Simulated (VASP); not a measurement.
# NbN with PBEsol: from relaxation to properties, part 3 of 6

What structure does NbN take at this level, and what are its properties? The start is a cell from a database of measured crystal structures.

VASP 6.6.1; PBEsol; plane waves and PAW (Nb_sv, N).

So far. Step 4 (Density, ELF and potential (PBEsol)): In this run the pressure is -0.11 GPa, small enough to go on. Step 5 (Band structure (PBEsol)): There is no gap at this level.

## Step 6: Total and projected DOS (PBEsol)

A density of states needs more k-points than a total energy; ISMEAR = -5 takes tetrahedra, and LORBIT projects the states on the PAW spheres. The mesh is finer than in the run before.

The input, INCAR:

```
SYSTEM = NbN
PREC = Accurate
ENCUT = 520
EDIFF = 1E-06
NELM = 100
ISMEAR = -5
SIGMA = 0.05
LREAL = .FALSE.
ALGO = Normal
GGA = PS
NBANDS = 32
LASPH = .TRUE.
LORBIT = 11
LWAVE = .FALSE.
LCHARG = .FALSE.
KPAR = 4
NEDOS = 2001
```

The input, POSCAR:

```
NbN
1.0
    2.9565991295      0.0000000000      0.0000000000
   -1.4782995648      2.5604899549      0.0000000000
    0.0000000000      0.0000000000      5.5102048565
Nb N
2 2
Direct
    0.3333333333      0.6666666667      0.2500000000
    0.6666666667      0.3333333333      0.7500000000
    0.0000000000      0.0000000000      0.0000000000
    0.0000000000      0.0000000000      0.5000000000
```

The input, KPOINTS:

```
Automatic mesh
0
Gamma
13 13 6
0 0 0
```

PAW data sets: Nb_sv and N (PBE family, release 64).

Command:

```bash
$ mpirun -np 4 vasp_std
```

The program printed:

```text
[... set-up lines as in an earlier step ...]
 entering main loop
       N       E                     dE             d eps       ncg     rms          rms(c)
DAV:   1     0.382519118993E+03    0.38252E+03   -0.19157E+04  5376   0.120E+03
DAV:   2    -0.209618134261E+02   -0.40348E+03   -0.38624E+03  5688   0.456E+02
DAV:   3    -0.486418873129E+02   -0.27680E+02   -0.26802E+02  9112   0.102E+02
DAV:   4    -0.503680420450E+02   -0.17262E+01   -0.17046E+01  8064   0.200E+01
DAV:   5    -0.504131927566E+02   -0.45151E-01   -0.45213E-01  7640   0.335E+00    0.180E+01
DAV:   6    -0.446563977886E+02    0.57568E+01   -0.11815E+01  7824   0.290E+01    0.622E+00
DAV:   7    -0.444559075150E+02    0.20049E+00   -0.13855E+00  7304   0.899E+00    0.401E+00
DAV:   8    -0.444201457201E+02    0.35762E-01   -0.29740E-01  8120   0.348E+00    0.828E-01
DAV:   9    -0.444156492289E+02    0.44965E-02   -0.26904E-02  7528   0.118E+00    0.471E-01
DAV:  10    -0.444161124239E+02   -0.46320E-03   -0.51174E-03  7560   0.622E-01    0.100E-01
DAV:  11    -0.444160419061E+02    0.70518E-04   -0.48791E-04  7784   0.202E-01    0.337E-02
DAV:  12    -0.444160388394E+02    0.30667E-05   -0.12738E-05  6720   0.287E-02    0.356E-03
DAV:  13    -0.444160394213E+02   -0.58196E-06   -0.73416E-07  4632   0.853E-03
   1 F= -.44416039E+02 E0= -.44416039E+02  d E =0.000000E+00
 -----------------------------------------------------------------------------
|                                                                             |
|           W    W    AA    RRRRR   N    N  II  N    N   GGGG   !!!           |
|           W    W   A  A   R    R  NN   N  II  NN   N  G    G  !!!           |
|           W    W  A    A  R    R  N N  N  II  N N  N  G       !!!           |
|           W WW W  AAAAAA  RRRRR   N  N N  II  N  N N  G  GGG   !            |
|           WW  WW  A    A  R   R   N   NN  II  N   NN  G    G                |
|           W    W  A    A  R    R  N    N  II  N    N   GGGG   !!!           |
|                                                                             |
|     Tetrahedron method does not include variations of the Fermi             |
|     occupations, so forces and stress will be inaccurate. We suggest        |
|     using a different smearing scheme ISMEAR = 1 or 2 for metals in         |
|     relaxations.                                                            |
|                                                                             |
 -----------------------------------------------------------------------------
```

Elapsed: 18 s, on 4 MPI ranks of Intel Xeon Platinum 8488C (Sapphire Rapids), shared host; peak memory 0.9 GiB; 69 s of CPU time.

Parts of OUTCAR (step 6):

```text
   k-points           NKPTS =     84   k-points in BZ     NKDIM =     84   number of bands    NBANDS=     32

   NELECT =      36.0000    total number of electrons

 E-fermi :  13.7414

 k-point     1 :       0.0000    0.0000    0.0000
  band No.  band energies     occupation
    ...
     15       9.5790      2.00000
     16      10.7913      2.00000
     17      10.9808      2.00000
     18      12.6470      2.00000
     19      12.6470      2.00000
     20      14.0320      0.00000
     21      14.0320      0.00000
     22      14.4193      0.00000
     23      16.3086      0.00000
     24      17.3547      0.00000
    ...

  Total       -0.0398809     -0.0398809     -0.0237465      0.0000000      0.0000000      0.0000000
  in kB       -1.5317648     -1.5317648     -0.9120687      0.0000000      0.0000000      0.0000000
  external PRESSURE =      -1.3251994 kB  Pullay stress =       0.0000000 kB

 POSITION                                       TOTAL-FORCE (eV/Angst)
 -----------------------------------------------------------------------------------
     -0.00000      1.70699      1.37755         0.000000     -0.000000      0.000000
      1.47830      0.85350      4.13265        -0.000000      0.000000      0.000000
      0.00000      0.00000      0.00000        -0.000000     -0.000000      0.000000
      0.00000      0.00000      2.75510        -0.000000     -0.000000      0.000000
 -----------------------------------------------------------------------------------
    total drift:                               -0.000000      0.000000     -0.000000

  FREE ENERGIE OF THE ION-ELECTRON SYSTEM (eV)
  ---------------------------------------------------
  free  energy   TOTEN  =       -44.4160394213 eV

  energy  without entropy=      -44.4160394213  energy(sigma->0) =      -44.41603942

[... 7 parts as in an earlier step ...]

[... 9 further parts left out ...]
```

With tetrahedra the forces and stress of a metal are not exact derivatives of the energy.

Numbers from this step:

- irreducible k-points: 84
- Fermi energy: 13.74 eV
- pressure: -0.1325 GPa
- DOS at the Fermi level: 0.7661 states/eV/cell

The density of states has structure finer than the step of the table below, so its rows give means over 1 eV, whole bins alone (the curve runs from -12.0 to 3.60 eV). Peaks (eV: height): total -7.1: 3.74, -6.8: 5.39, -4.9: 5.37, 3.4: 5.65; Nb d -6.8: 1.22, -4.9: 1.18, 2.2: 3.00, 3.4: 3.77; N p -7.1: 1.29, -6.8: 1.89, -4.9: 2.27, 3.5: 0.716; Nb p -7.1: 0.126, -6.8: 0.239, -5.1: 0.172; N s 3.4: 0.218.

States under -12.0 eV and over 3.6 eV are left out. Table of density of states by energy, zero at the Fermi level; means over each step; values in states/eV/cell:

| energy (eV) | total | Nb d | N p | Nb p | N s | Nb s |
| --- | --- | --- | --- | --- | --- | --- |
| -10 | 0 | 0 | 0 | 0 | 0 | 0 |
| -9 | 0.0521 | 0.00787 | 0.0153 | 3.5e-4 | 2.0e-4 | 0.00573 |
| -8 | 1.51 | 0.275 | 0.475 | 0.0247 | 0.0102 | 0.104 |
| -7 | 3.33 | 0.719 | 1.15 | 0.124 | 0.0176 | 0.0800 |
| -6 | 2.59 | 0.615 | 0.969 | 0.0661 | 0.00929 | 0.0410 |
| -5 | 3.42 | 0.716 | 1.42 | 0.117 | 0.00692 | 0.0133 |
| -4 | 1.06 | 0.200 | 0.472 | 0.0342 | 0.00245 | 0.00480 |
| -3 | 0.719 | 0.320 | 0.130 | 0.0149 | 0.00144 | 0.00563 |
| -2 | 1.22 | 0.634 | 0.162 | 0.0220 | 0.00157 | 0.00839 |
| -1 | 1.51 | 0.889 | 0.153 | 0.0287 | 0.00184 | 0.00823 |
| 0 | 0.861 | 0.554 | 0.0607 | 0.0212 | 0.00133 | 0.00229 |
| 1 | 1.45 | 1.02 | 0.113 | 0.00576 | 0.0147 | 0.0134 |
| 2 | 3.53 | 2.52 | 0.274 | 0.0171 | 0.0743 | 0.0319 |
| 3 | 4.35 | 2.96 | 0.451 | 0.0356 | 0.161 | 0.0490 |

The finer mesh and the other smearing move the Fermi level by -0.02 eV from the 9×9×4 run, a small shift, which tests the Fermi level alone. Of the states within 0.3 eV of the Fermi level, the largest shares in the PAW spheres are Nb d 64 % and N p 7 %. The rest lies in smaller channels or between the spheres.

## Step 7: Vibrations at Γ (PBEsol)

Zone-centre modes test whether the atoms sit at a minimum within this cell. IBRION = 8 takes the force constants from linear response, which needs tightly converged orbitals.

The input, INCAR:

```
SYSTEM = NbN
PREC = Accurate
ENCUT = 520
EDIFF = 1E-08
NELM = 100
ISMEAR = 1
SIGMA = 0.2
LREAL = .FALSE.
ALGO = Normal
GGA = PS
NBANDS = 24
LASPH = .TRUE.
LORBIT = 11
LWAVE = .FALSE.
LCHARG = .FALSE.
KPAR = 4
IBRION = 8
ISIF = 2
```

POSCAR is that of step 6.

The input, KPOINTS:

```
Automatic mesh
0
Gamma
15 15 7
0 0 0
```

Command:

```bash
$ mpirun -np 4 vasp_std
```

The program printed:

```text
[... set-up lines as in an earlier step ...]
 entering main loop
       N       E                     dE             d eps       ncg     rms          rms(c)
DAV:   1     0.405417629483E+03    0.40542E+03   -0.20321E+04  5184   0.160E+03
DAV:   2    -0.148219638022E+02   -0.42024E+03   -0.40943E+03  6072   0.606E+02
DAV:   3    -0.485880119873E+02   -0.33766E+02   -0.33256E+02  9328   0.135E+02
DAV:   4    -0.503352614633E+02   -0.17472E+01   -0.17434E+01  7688   0.266E+01
DAV:   5    -0.504100993949E+02   -0.74838E-01   -0.74699E-01  8648   0.547E+00    0.180E+01
DAV:   6    -0.445735439550E+02    0.58366E+01   -0.33734E+01  7840   0.387E+01    0.618E+00
DAV:   7    -0.444399532561E+02    0.13359E+00   -0.25662E+00  8928   0.110E+01    0.397E+00
DAV:   8    -0.444200421149E+02    0.19911E-01   -0.32684E-01  7328   0.378E+00    0.960E-01
DAV:   9    -0.444166387508E+02    0.34034E-02   -0.66574E-02  9384   0.196E+00    0.493E-01
DAV:  10    -0.444167369822E+02   -0.98231E-04   -0.81281E-03  7504   0.870E-01    0.151E-01
DAV:  11    -0.444166460169E+02    0.90965E-04   -0.88433E-04  7360   0.276E-01    0.476E-02
DAV:  12    -0.444166433154E+02    0.27015E-05   -0.29625E-05  8472   0.508E-02    0.287E-02
DAV:  13    -0.444166427597E+02    0.55570E-06   -0.10687E-05  8280   0.390E-02    0.548E-03
DAV:  14    -0.444166427004E+02    0.59299E-07   -0.27263E-06  8096   0.180E-02    0.187E-03
DAV:  15    -0.444166425892E+02    0.11118E-06   -0.65787E-08  7184   0.221E-03    0.485E-04
DAV:  16    -0.444166425815E+02    0.76902E-08   -0.65845E-09  4864   0.973E-04
   1 F= -.44416643E+02 E0= -.44416804E+02  d E =0.483280E-03
 Linear response reoptimize wavefunctions to high precision
DAV:   1    -0.444166425898E+02   -0.82728E-08   -0.13386E-08  6688   0.745E-04
DAV:   2    -0.444166425899E+02   -0.80945E-10   -0.72851E-10  4504   0.271E-04
 Linear response DOF=           4
 Linear response progress:
  Degree of freedom:   1/  4
       N       E                     dE             d eps       ncg     rms          rms(c)
RMM:   1    -0.521695191567E+00   -0.52170E+00    0.48764E+00 23536   0.254E+01
RMM:   2    -0.434136804235E+00    0.87558E-01   -0.48002E-01 32422   0.461E+00    0.208E-01
RMM:   3    -0.434702890131E+00   -0.56609E-03   -0.29225E-02 41671   0.115E+00    0.111E-01
RMM:   4    -0.434994678314E+00   -0.29179E-03   -0.12146E-02 57571   0.447E-01    0.389E-02
RMM:   5    -0.435255088322E+00   -0.26041E-03   -0.19703E-03 57551   0.180E-01    0.281E-02
RMM:   6    -0.435210669305E+00    0.44419E-04   -0.76334E-04 53162   0.106E-01    0.109E-02
RMM:   7    -0.435119302880E+00    0.91366E-04   -0.37555E-04 56475   0.587E-02    0.415E-03
RMM:   8    -0.435118754311E+00    0.54857E-06   -0.19973E-04 60208   0.331E-02    0.255E-03
RMM:   9    -0.435129360522E+00   -0.10606E-04   -0.10176E-04 57952   0.206E-02    0.822E-04
RMM:  10    -0.435155892830E+00   -0.26532E-04   -0.54229E-05 54582   0.148E-02    0.153E-03
RMM:  11    -0.435158269322E+00   -0.23765E-05   -0.31754E-05 58381   0.101E-02    0.549E-04
RMM:  12    -0.435166996149E+00   -0.87268E-05   -0.21097E-05 57381   0.748E-03    0.518E-04
RMM:  13    -0.435168126096E+00   -0.11299E-05   -0.14178E-05 55959   0.581E-03    0.270E-04
RMM:  14    -0.435170047932E+00   -0.19218E-05   -0.10795E-05 57949   0.460E-03    0.331E-04
RMM:  15    -0.435165211333E+00    0.48366E-05   -0.70205E-06 48433   0.407E-03    0.674E-04
RMM:  16    -0.435168331479E+00   -0.31201E-05   -0.57941E-06 52664   0.323E-03    0.595E-04
RMM:  17    -0.435170067583E+00   -0.17361E-05   -0.34727E-06 53866   0.270E-03    0.584E-04
RMM:  18    -0.435170025557E+00    0.42026E-07   -0.29416E-06 56089   0.227E-03    0.662E-04
 first order change of Fermi-energy  -0.42734E-04
 force on displaced ion       1 direction 1 : -10.037  -0.001   0.000
 Linear response progress:
  Degree of freedom:   2/  4
       N       E                     dE             d eps       ncg     rms          rms(c)
RMM:   1    -0.703508882609E+00   -0.70351E+00    0.40869E+00  8834   0.246E+01
RMM:   2    -0.628051952750E+00    0.75457E-01   -0.48140E-01 11820   0.461E+00    0.200E-01
RMM:   3    -0.628651637635E+00   -0.59968E-03   -0.32417E-02 15001   0.119E+00    0.118E-01
RMM:   4    -0.629973443529E+00   -0.13218E-02   -0.13911E-02 19361   0.449E-01    0.574E-02
RMM:   5    -0.630217130579E+00   -0.24369E-03   -0.15291E-03 20217   0.172E-01    0.415E-02
RMM:   6    -0.630136093909E+00    0.81037E-04   -0.45037E-04 19675   0.887E-02    0.165E-02
RMM:   7    -0.629980485832E+00    0.15561E-03   -0.12328E-04 21081   0.424E-02    0.385E-03
RMM:   8    -0.629940517206E+00    0.39969E-04   -0.57110E-05 19821   0.264E-02    0.392E-03
RMM:   9    -0.629931126386E+00    0.93908E-05   -0.30475E-05 20740   0.152E-02    0.155E-03
RMM:  10    -0.629932291636E+00   -0.11653E-05   -0.13467E-05 21207   0.897E-03    0.833E-04
RMM:  11    -0.629936170451E+00   -0.38788E-05   -0.66648E-06 20615   0.580E-03    0.567E-04
RMM:  12    -0.629948919225E+00   -0.12749E-04   -0.37416E-06 18836   0.459E-03    0.592E-04
RMM:  13    -0.629943203537E+00    0.57157E-05   -0.22242E-06 20496   0.328E-03    0.201E-04
RMM:  14    -0.629941887489E+00    0.13160E-05   -0.11821E-06 19133   0.247E-03    0.464E-05
RMM:  15    -0.629942344364E+00   -0.45688E-06   -0.83481E-07 20921   0.192E-03    0.474E-05
RMM:  16    -0.629942692339E+00   -0.34797E-06   -0.70681E-07 20662   0.159E-03    0.554E-05
RMM:  17    -0.629943527249E+00   -0.83491E-06   -0.52115E-07 19035   0.139E-03    0.271E-05
RMM:  18    -0.629944559835E+00   -0.10326E-05   -0.29710E-07 18974   0.125E-03    0.249E-05
RMM:  19    -0.629944002039E+00    0.55780E-06   -0.19405E-07 18541   0.111E-03    0.216E-05
RMM:  20    -0.629944038615E+00   -0.36576E-07    0.23642E-07 20305   0.101E-03    0.245E-05
 first order change of Fermi-energy   0.73407E-04
 force on displaced ion       1 direction 3 :  -0.000   0.000 -28.778
 Linear response progress:
  Degree of freedom:   3/  4
       N       E                     dE             d eps       ncg     rms          rms(c)
RMM:   1    -0.242054048966E+00   -0.24205E+00   -0.82540E-03 47692   0.230E+00
RMM:   2    -0.227129583153E+00    0.14924E-01   -0.14364E-02 35965   0.780E-01    0.148E-01
RMM:   3    -0.228599574886E+00   -0.14700E-02   -0.50951E-03 44365   0.288E-01    0.766E-02
RMM:   4    -0.230133006388E+00   -0.15334E-02   -0.11899E-03 43220   0.164E-01    0.204E-02
RMM:   5    -0.230115625340E+00    0.17381E-04   -0.50885E-04 47938   0.712E-02    0.105E-02
RMM:   6    -0.230200242251E+00   -0.84617E-04   -0.70718E-05 51413   0.265E-02    0.477E-03
RMM:   7    -0.230198673785E+00    0.15685E-05   -0.14390E-05 52888   0.108E-02    0.192E-03
RMM:   8    -0.230213782867E+00   -0.15109E-04   -0.34209E-06 53176   0.504E-03    0.827E-04
RMM:   9    -0.230217377865E+00   -0.35950E-05   -0.10591E-06 54970   0.245E-03    0.269E-04
RMM:  10    -0.230217363093E+00    0.14771E-07   -0.34014E-07 53552   0.120E-03    0.121E-04
RMM:  11    -0.230217152745E+00    0.21035E-06   -0.17417E-07 55926   0.713E-04    0.681E-05
RMM:  12    -0.230217097193E+00    0.55552E-07   -0.12222E-07 55151   0.484E-04    0.102E-04
RMM:  13    -0.230217272641E+00   -0.17545E-06   -0.97614E-08 51837   0.409E-04    0.669E-05
RMM:  14    -0.230217409649E+00   -0.13701E-06   -0.84717E-08 49538   0.379E-04    0.307E-05
RMM:  15    -0.230217398271E+00    0.11378E-07   -0.82231E-08 52251   0.348E-04    0.278E-05
RMM:  16    -0.230217386624E+00    0.11648E-07   -0.78847E-08 51188   0.338E-04    0.205E-05
RMM:  17    -0.230217312204E+00    0.74420E-07   -0.79394E-08 46357   0.338E-04    0.248E-06
RMM:  18    -0.230217310676E+00    0.15276E-08   -0.79837E-08 49929   0.329E-04    0.983E-07
 first order change of Fermi-energy   0.10800E-03
 force on displaced ion       3 direction 1 : -11.033   0.000   0.000
 Linear response progress:
  Degree of freedom:   4/  4
       N       E                     dE             d eps       ncg     rms          rms(c)
RMM:   1    -0.266892218082E+00   -0.26689E+00    0.10897E-02 19398   0.240E+00
RMM:   2    -0.250832974130E+00    0.16059E-01   -0.14418E-02 13676   0.818E-01    0.211E-01
RMM:   3    -0.251914392208E+00   -0.10814E-02   -0.45976E-03 16213   0.328E-01    0.120E-01
RMM:   4    -0.252719539133E+00   -0.80515E-03   -0.13377E-03 17590   0.153E-01    0.587E-02
RMM:   5    -0.253366169525E+00   -0.64663E-03   -0.27943E-04 18070   0.786E-02    0.199E-02
RMM:   6    -0.253437843385E+00   -0.71674E-04   -0.74333E-05 19753   0.376E-02    0.711E-03
RMM:   7    -0.253450373777E+00   -0.12530E-04    0.32287E-06 20145   0.153E-02    0.365E-03
RMM:   8    -0.253442321474E+00    0.80523E-05    0.53834E-06 19854   0.760E-03    0.143E-03
RMM:   9    -0.253448058715E+00   -0.57372E-05    0.87565E-06 20373   0.386E-03    0.738E-04
RMM:  10    -0.253450139325E+00   -0.20806E-05    0.43525E-06 20236   0.207E-03    0.107E-04
RMM:  11    -0.253450528926E+00   -0.38960E-06    0.40999E-06 21320   0.105E-03    0.562E-05
RMM:  12    -0.253450823899E+00   -0.29497E-06    0.24176E-06 21157   0.625E-04    0.676E-05
RMM:  13    -0.253451159776E+00   -0.33588E-06    0.10157E-06 19924   0.488E-04    0.321E-05
RMM:  14    -0.253451082313E+00    0.77463E-07    0.70459E-07 20533   0.394E-04    0.143E-05
RMM:  15    -0.253451089091E+00   -0.67781E-08    0.31157E-07 20894   0.351E-04    0.891E-06
RMM:  16    -0.253451103645E+00   -0.14554E-07    0.95050E-08 19918   0.332E-04    0.414E-06
RMM:  17    -0.253451103774E+00   -0.12939E-09   -0.11281E-08 20382   0.319E-04    0.430E-06
 first order change of Fermi-energy  -0.49483E-04
 force on displaced ion       3 direction 3 :  -0.000   0.000 -20.149
 Linear response finished
```

Run time: 6.8 min. Hardware: 4 MPI ranks; peak memory 3.5 GiB; 27 min of CPU time.

[end of part 3 of 6]

[Lines on the potential files, build, host, timing and source positions are cut from VASP's logs without a mark.]

[Logs are printed without paths, hosts, clocks, repeated set-up lines and the standing remarks that a program may print on its own settings, such as how far it seeks lower states.]

[Hosts, paths, dates, database ids (printed as entryN), source tags and the programs' standing remarks are cut or masked in the printed files.]

[A measured line is paired with the nearest computed mode of its activity, which favours agreement.]

[In band tables of VASP the shares of atoms and orbitals are scaled to a sum of 1 inside the atoms' spheres.]
